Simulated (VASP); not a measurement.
# SbAs (R3m) in VASP: notebook

SbAs is run at these levels: PBEsol; tasks: single point.

Everything below comes from runs of VASP 6.6.1. Logs are shortened: lines on timing, memory, paths and dates and some standing lists are left out, and cuts for length are marked.

### Step 1. The cell of the first run

Symmetry: R3m, No. 160, trigonal system. Conventional cell: a = 4.058 Å, b = 4.058 Å, c = 10.523 Å, α = 90.00°, β = 90.00°, γ = 120.00°. Within 3.6 Å of Sb (site symmetry 3m) lie 6 As at 2.73 to 3.14 Å. As (site symmetry 3m) has 6 Sb at 2.73 to 3.14 Å within 3.6 Å.

### Step 2. Single point, PBEsol

File INCAR:

```
SYSTEM = SbAs
  ALGO = Normal
  EDIFF = 1E-6
  ENCUT = 510
  GGA = PS
  GGA_COMPAT = .FALSE.
  ISIF = 2
  ISMEAR = 0
  LASPH = .TRUE.
  LCHARG = .FALSE.
  LREAL = .FALSE.
  LWAVE = .FALSE.
  NBANDS = 22
  NELM = 120
  PREC = Accurate
  SIGMA = 0.1
```

File KPOINTS:

```
k-points
0
G
  12 12 12
  0 0 0
```

File POSCAR:

```
SbAs
1.0
    2.0288751766      1.1713716294      3.5076586762
   -2.0288751766      1.1713716294      3.5076586762
    0.0000000000     -2.3427432587      3.5076586762
Sb As
1 1
Direct
    0.2336844856      0.2336844856      0.2336844856
    0.7663135144      0.7663135144      0.7663135144
```

Potentials or basis: VASP PAW PBE potentials, release 64 (Sb_d_GW, As_d).

On the command line:

```console
$ cat potpaw_PBE.64/Sb_d_GW/POTCAR potpaw_PBE.64/As_d/POTCAR > POTCAR
$ mpirun -np 1 vasp_std > vasp.out
```

OUTCAR:

```text
SYSTEM = SbAs
   EDIFF = 1E-6
   ENCUT = 510
   GGA = PS
   ISIF = 2
   ISMEAR = 0
   LASPH = .TRUE.
   LREAL = .FALSE.
   NELM = 120
   PREC = Accurate

 ion  position               nearest neighbor table
   1  0.234  0.234  0.234-   2 2.73   2 2.73   2 2.73   2 3.14   2 3.14   2 3.14
   2  0.766  0.766  0.766-   1 2.73   1 2.73   1 2.73   1 3.14   1 3.14   1 3.14

  LATTYP: Found a trigonal (rhomboedric) cell.
 ALAT       =     4.2180700996
 COS(alpha) =     0.5372855450

  Lattice vectors:

 A1 = (   2.0288751766,   1.1713716294,   3.5076586762)
 A2 = (  -2.0288751766,   1.1713716294,   3.5076586762)
 A3 = (   0.0000000000,  -2.3427432587,   3.5076586762)

Analysis of symmetry for initial positions (statically):
=====================================================================
 Subroutine PRICEL returns:
 Original cell was already a primitive cell.

 Routine SETGRP: Setting up the symmetry group for a
 trigonal (rhombohedral) supercell.

 Subroutine GETGRP returns: Found  6 space group operations
 (whereof  6 operations were pure point group operations)
 out of a pool of 12 trial point group operations.

The static configuration has the point symmetry C_3v.

Analysis of symmetry for dynamics (positions and initial velocities):
=====================================================================
 Subroutine PRICEL returns:
 Original cell was already a primitive cell.

 Routine SETGRP: Setting up the symmetry group for a
 trigonal (rhombohedral) supercell.

 Subroutine GETGRP returns: Found  6 space group operations
 (whereof  6 operations were pure point group operations)
 out of a pool of 12 trial point group operations.

The dynamic configuration has the point symmetry C_3v.

 Subroutine INISYM returns: Found  6 space group operations
 (whereof  6 operations are pure point group operations),
 and found     1 'primitive' translations

----------------------------------------------------------------------------------------

                                     Primitive cell

  volume of cell :      50.0171

  direct lattice vectors                    reciprocal lattice vectors
     2.028875177  1.171371629  3.507658676     0.246441972  0.142283339  0.095030151
    -2.028875177  1.171371629  3.507658676    -0.246441972  0.142283339  0.095030151
     0.000000000 -2.342743259  3.507658676     0.000000000 -0.284566678  0.095030151

  length of vectors
     4.218070100  4.218070100  4.218070100     0.300014873  0.300014873  0.300014873

  position of ions in fractional coordinates (direct lattice)
     0.233684486  0.233684486  0.233684486
     0.766313514  0.766313514  0.766313514

  ion indices of the primitive-cell ions
   primitive index   ion index
                 1           1
                 2           2

----------------------------------------------------------------------------------------

 KPOINTS: k-points

Automatic generation of k-mesh.
 Grid dimensions read from file:
 generate k-points for:   12   12   12

 Generating k-lattice:

  Cartesian coordinates                     Fractional coordinates (reciprocal lattice)
     0.020536831  0.011856945  0.007919179     0.083333333  0.000000000  0.000000000
    -0.020536831  0.011856945  0.007919179     0.000000000  0.083333333  0.000000000
     0.000000000 -0.023713890  0.007919179     0.000000000  0.000000000  0.083333333

  Length of vectors
     0.025001239  0.025001239  0.025001239

  Shift w.r.t. Gamma in fractional coordinates (k-lattice)
     0.000000000  0.000000000  0.000000000

 Subroutine IBZKPT returns following result:
 ===========================================

 Found    189 irreducible k-points:

 Following reciprocal coordinates:
            Coordinates               Weight
  0.000000  0.000000  0.000000      1.000000
  0.083333 -0.000000 -0.000000      6.000000
  0.166667 -0.000000 -0.000000      6.000000
  0.250000 -0.000000  0.000000      6.000000
  0.333333 -0.000000 -0.000000      6.000000
  0.416667  0.000000  0.000000      6.000000
[... 16 lines left out ...]
  0.500000  0.166667 -0.000000     12.000000
 -0.416667  0.166667 -0.000000     12.000000
 [... further k-points ...]
   k-points           NKPTS =    189   k-points in BZ     NKDIM =    189   number of bands    NBANDS=     22
   number of dos      NEDOS =    301   number of ions     NIONS =      2
   total plane-waves  NPLWV =  32768
   dimension x,y,z NGX =    32 NGY =   32 NGZ =   32
   dimension x,y,z NGXF=    64 NGYF=   64 NGZF=   64
   ions per type =               1   1
   NGX,Y,Z   is equivalent  to a cutoff of  12.61, 12.61, 12.61 a.u.
   NGXF,Y,Z  is equivalent  to a cutoff of  25.22, 25.22, 25.22 a.u.
 SYSTEM =  SbAs
   PREC   = accura    normal or accurate (medium, high low for compatibility)
   ISTART =      0    job   : 0-new  1-cont  2-samecut
   ICHARG =      2    charge: 1-file 2-atom 10-const
   ISPIN  =      1    spin polarized calculation?
   LNONCOLLINEAR =      F non collinear calculations
   LSORBIT =      F    spin-orbit coupling
   LASPH  =      T    aspherical Exc in radial PAW
   ENCUT  =  510.0 eV  37.48 Ry    6.12 a.u.   7.77  7.77  7.77*2*pi/ulx,y,z
   NELM   =    120;   NELMIN=  2; NELMDL= -5     # of ELM steps
   EDIFF  = 0.1E-05   stopping-criterion for ELM
   LREAL  =      F    real-space projection
   EDIFFG = 0.1E-04   stopping-criterion for IOM
   NSW    =      0    number of steps for IOM
   IBRION =     -1    ionic relax: 0-MD 1-quasi-New 2-CG
   NFREE  =      0    steps in history (QN), initial steepest desc. (CG)
   ISIF   =      2    stress and relaxation
   ISYM   =      2    0-nonsym 1-usesym 2-fastsym
   POTIM  = 0.5000    time-step for ionic-motion
   TEBEG  =    0.0;   TEEND  =   0.0 temperature during run
   PSTRESS=    0.0 pullay stress
   NELECT =      30.0000    total number of electrons
   NUPDOWN=      -1.0000    fix difference up-down
   EMIN   =  10.00;   EMAX   =-10.00  energy-range for DOS
   EFERMI =   0.00;   METHOD = LEGACY
   ISMEAR =     0;   SIGMA  =   0.10  broadening in eV -4-tet -1-fermi 0-gaus
   EFERMI_NEDOS =   21; number of points for ismear=-14 and -15
   IALGO  =     38    algorithm
   IMIX   =      4    mixing-type and parameters
     AMIX     =   0.40;   BMIX     =  1.00
     AMIX_MAG =   1.60;   BMIX_MAG =  1.00
  volume/ion in A,a.u.               =      25.01       168.77
  Fermi-wavevector in a.u.,A,eV,Ry     =   1.380625  2.609003 25.934408  1.906125
  Thomas-Fermi vector in A             =   2.505485
   LORBIT       =      0    0 simple, 1 ext, 2 COOP (PROOUT), +10 PAW based schemes
   GGA     = PS    functional components
   LHFCALC =     F    Hartree Fock is set to
   AEXX    =    0.0000 exact exchange contribution
   IVDW    =     0    specifies the selected vdW correction
   LEPSILON=     F    determine dielectric tensor
   LRPA    =     F    only Hartree local field effects (RPA)
 non-spin polarized calculation
 Gauss-broadening in eV      SIGMA  =   0.10
  energy-cutoff  :      510.00
  volume of cell :       50.02
 maximum number of plane-waves:      1330
   NGX = 15   NGY = 15   NGZ = 15

 number of electron      29.9999998 magnetization

 Free energy of the ion-electron system (eV)
  ---------------------------------------------------
  ext. energy  EPLUGINS =         0.00000000
  ---------------------------------------------------
  free energy    TOTEN  =        -9.72683628 eV

  energy without entropy =       -9.72622191  energy(sigma->0) =       -9.72652909

 E-fermi :   4.7789     XC(G=0): -10.5781

 val. band max:        4.6590272564   @ k =   0.4167   0.0833   0.0833
 cond. band min:       4.8395878235   @ k =   0.3333   0.1667   0.1667
 fundamental gap:      0.1805605671
 Fermi energy:         4.7789251655

 k-point     1 :       0.0000    0.0000    0.0000
  band No.  band energies     occupation
      1     -31.0752      2.00000
      2     -31.0752      2.00000
      3     -31.0652      2.00000
      4     -31.0652      2.00000
      5     -31.0596      2.00000
      6     -24.5353      2.00000
[... 14 lines left out ...]
     21      10.7165      0.00000
     22      12.2556      0.00000

 k-point     2 :       0.0833   -0.0000   -0.0000
  band No.  band energies     occupation
      1     -31.0751      2.00000
      2     -31.0751      2.00000
      3     -31.0652      2.00000
      4     -31.0651      2.00000
      5     -31.0596      2.00000
      6     -24.5355      2.00000
[... 14 lines left out ...]
     21      10.5209      0.00000
     22      12.9128      0.00000

 k-point     3 :       0.1667   -0.0000   -0.0000
  band No.  band energies     occupation
      1     -31.0750      2.00000
      2     -31.0748      2.00000
      3     -31.0651      2.00000
      4     -31.0651      2.00000
      5     -31.0595      2.00000
      6     -24.5360      2.00000
[... 14 lines left out ...]
     21      10.8403      0.00000
     22      14.2648      0.00000

 k-point     4 :       0.2500   -0.0000    0.0000
  band No.  band energies     occupation
      1     -31.0749      2.00000
      2     -31.0745      2.00000
      3     -31.0650      2.00000
      4     -31.0650      2.00000
      5     -31.0593      2.00000
      6     -24.5368      2.00000
[... 14 lines left out ...]
     21      11.5947      0.00000
     22      16.0049      0.00000

 k-point     5 :       0.3333   -0.0000   -0.0000
  band No.  band energies     occupation
      1     -31.0747      2.00000
      2     -31.0741      2.00000
      3     -31.0649      2.00000
      4     -31.0649      2.00000
      5     -31.0591      2.00000
      6     -24.5376      2.00000
[... 417 lines left out ...]
 k-point    22 :       0.4167    0.1667   -0.0000
  band No.  band energies     occupation
      1     -31.0747      2.00000
      2     -31.0742      2.00000
      3     -31.0650      2.00000
      4     -31.0647      2.00000
      5     -31.0590      2.00000
      6     -24.5370      2.00000
[... 14 lines left out ...]
     21      14.5726      0.00000
     22      15.3877      0.00000

 k-point    23 :       0.5000    0.1667   -0.0000
  band No.  band energies     occupation
      1     -31.0746      2.00000
      2     -31.0740      2.00000
      3     -31.0649      2.00000
      4     -31.0647      2.00000
      5     -31.0589      2.00000
      6     -24.5369      2.00000
[... 14 lines left out ...]
     21      14.8805      0.00000
     22      15.2065      0.00000

 k-point    24 :      -0.4167    0.1667   -0.0000
  band No.  band energies     occupation
      1     -31.0745      2.00000
      2     -31.0740      2.00000
      3     -31.0649      2.00000
      4     -31.0647      2.00000
      5     -31.0588      2.00000
      6     -24.5368      2.00000
[... 14 lines left out ...]
     21      13.5567      0.00000
     22      16.2375      0.00000

 [... further k-points ...]

------------------------ aborting loop because EDIFF is reached ----------------------------------------

  FORCE on cell =-STRESS in cart. coord.  units (eV):
  Direction    XX          YY          ZZ          XY          YZ          ZX
  --------------------------------------------------------------------------------------
  -------------------------------------------------------------------------------------
  Total       -0.0121436     -0.0121436     -0.0143851      0.0000000     -0.0000000      0.0000000
  in kB       -0.3889912     -0.3889912     -0.4607924      0.0000000     -0.0000000      0.0000000
  external PRESSURE =      -0.4129249 kB  Pullay stress =       0.0000000 kB

 VOLUME and BASIS-vectors are now :
 -----------------------------------------------------------------------------
  energy-cutoff  :      510.00
  volume of cell :       50.02
      direct lattice vectors                 reciprocal lattice vectors
     2.028875177  1.171371629  3.507658676     0.246441972  0.142283339  0.095030151
    -2.028875177  1.171371629  3.507658676    -0.246441972  0.142283339  0.095030151
     0.000000000 -2.342743259  3.507658676     0.000000000 -0.284566678  0.095030151

 POSITION                                       TOTAL-FORCE (eV/Angst)
 -----------------------------------------------------------------------------------
      0.00000      0.00000      2.45906         0.000000      0.000000      0.004024
      0.00000      0.00000      8.06390         0.000000     -0.000000     -0.004024
 -----------------------------------------------------------------------------------
    total drift:                                0.000000      0.000000     -0.000277

  FREE ENERGIE OF THE ION-ELECTRON SYSTEM (eV)
  ---------------------------------------------------
  free  energy   TOTEN  =        -9.7268362752 eV

  energy  without entropy=       -9.7262219086  energy(sigma->0) =       -9.72652909
```

It took 2.7 min on 1 thread of AMD EPYC 7R13 (Zen 3), shared host; peak memory 0.34 GiB.

Results:

```yaml
Free_energy: -9.7268 eV
Pressure: 0.0 GPa
Largest_force: 0.004 eV/Å
Band_gap_on_the_k_mesh: zero (bands 15 and 16 overlap by 0.19 eV)
```

Forces on the atoms (eV/Å):
```
Sb   0.000  0.000  0.004
As   0.000  0.000 -0.004
```

Caveat: semilocal functionals underestimate gaps, and a narrow one can read as zero; the PAW data sets were made with another functional, which shifts forces and pressure a little; spin-orbit coupling is left out, which moves the levels of the heavy elements.

(Part 1 of 2 ends here.)

The gap in the log of VASP goes by the Fermi energy; the results here count the filled bands.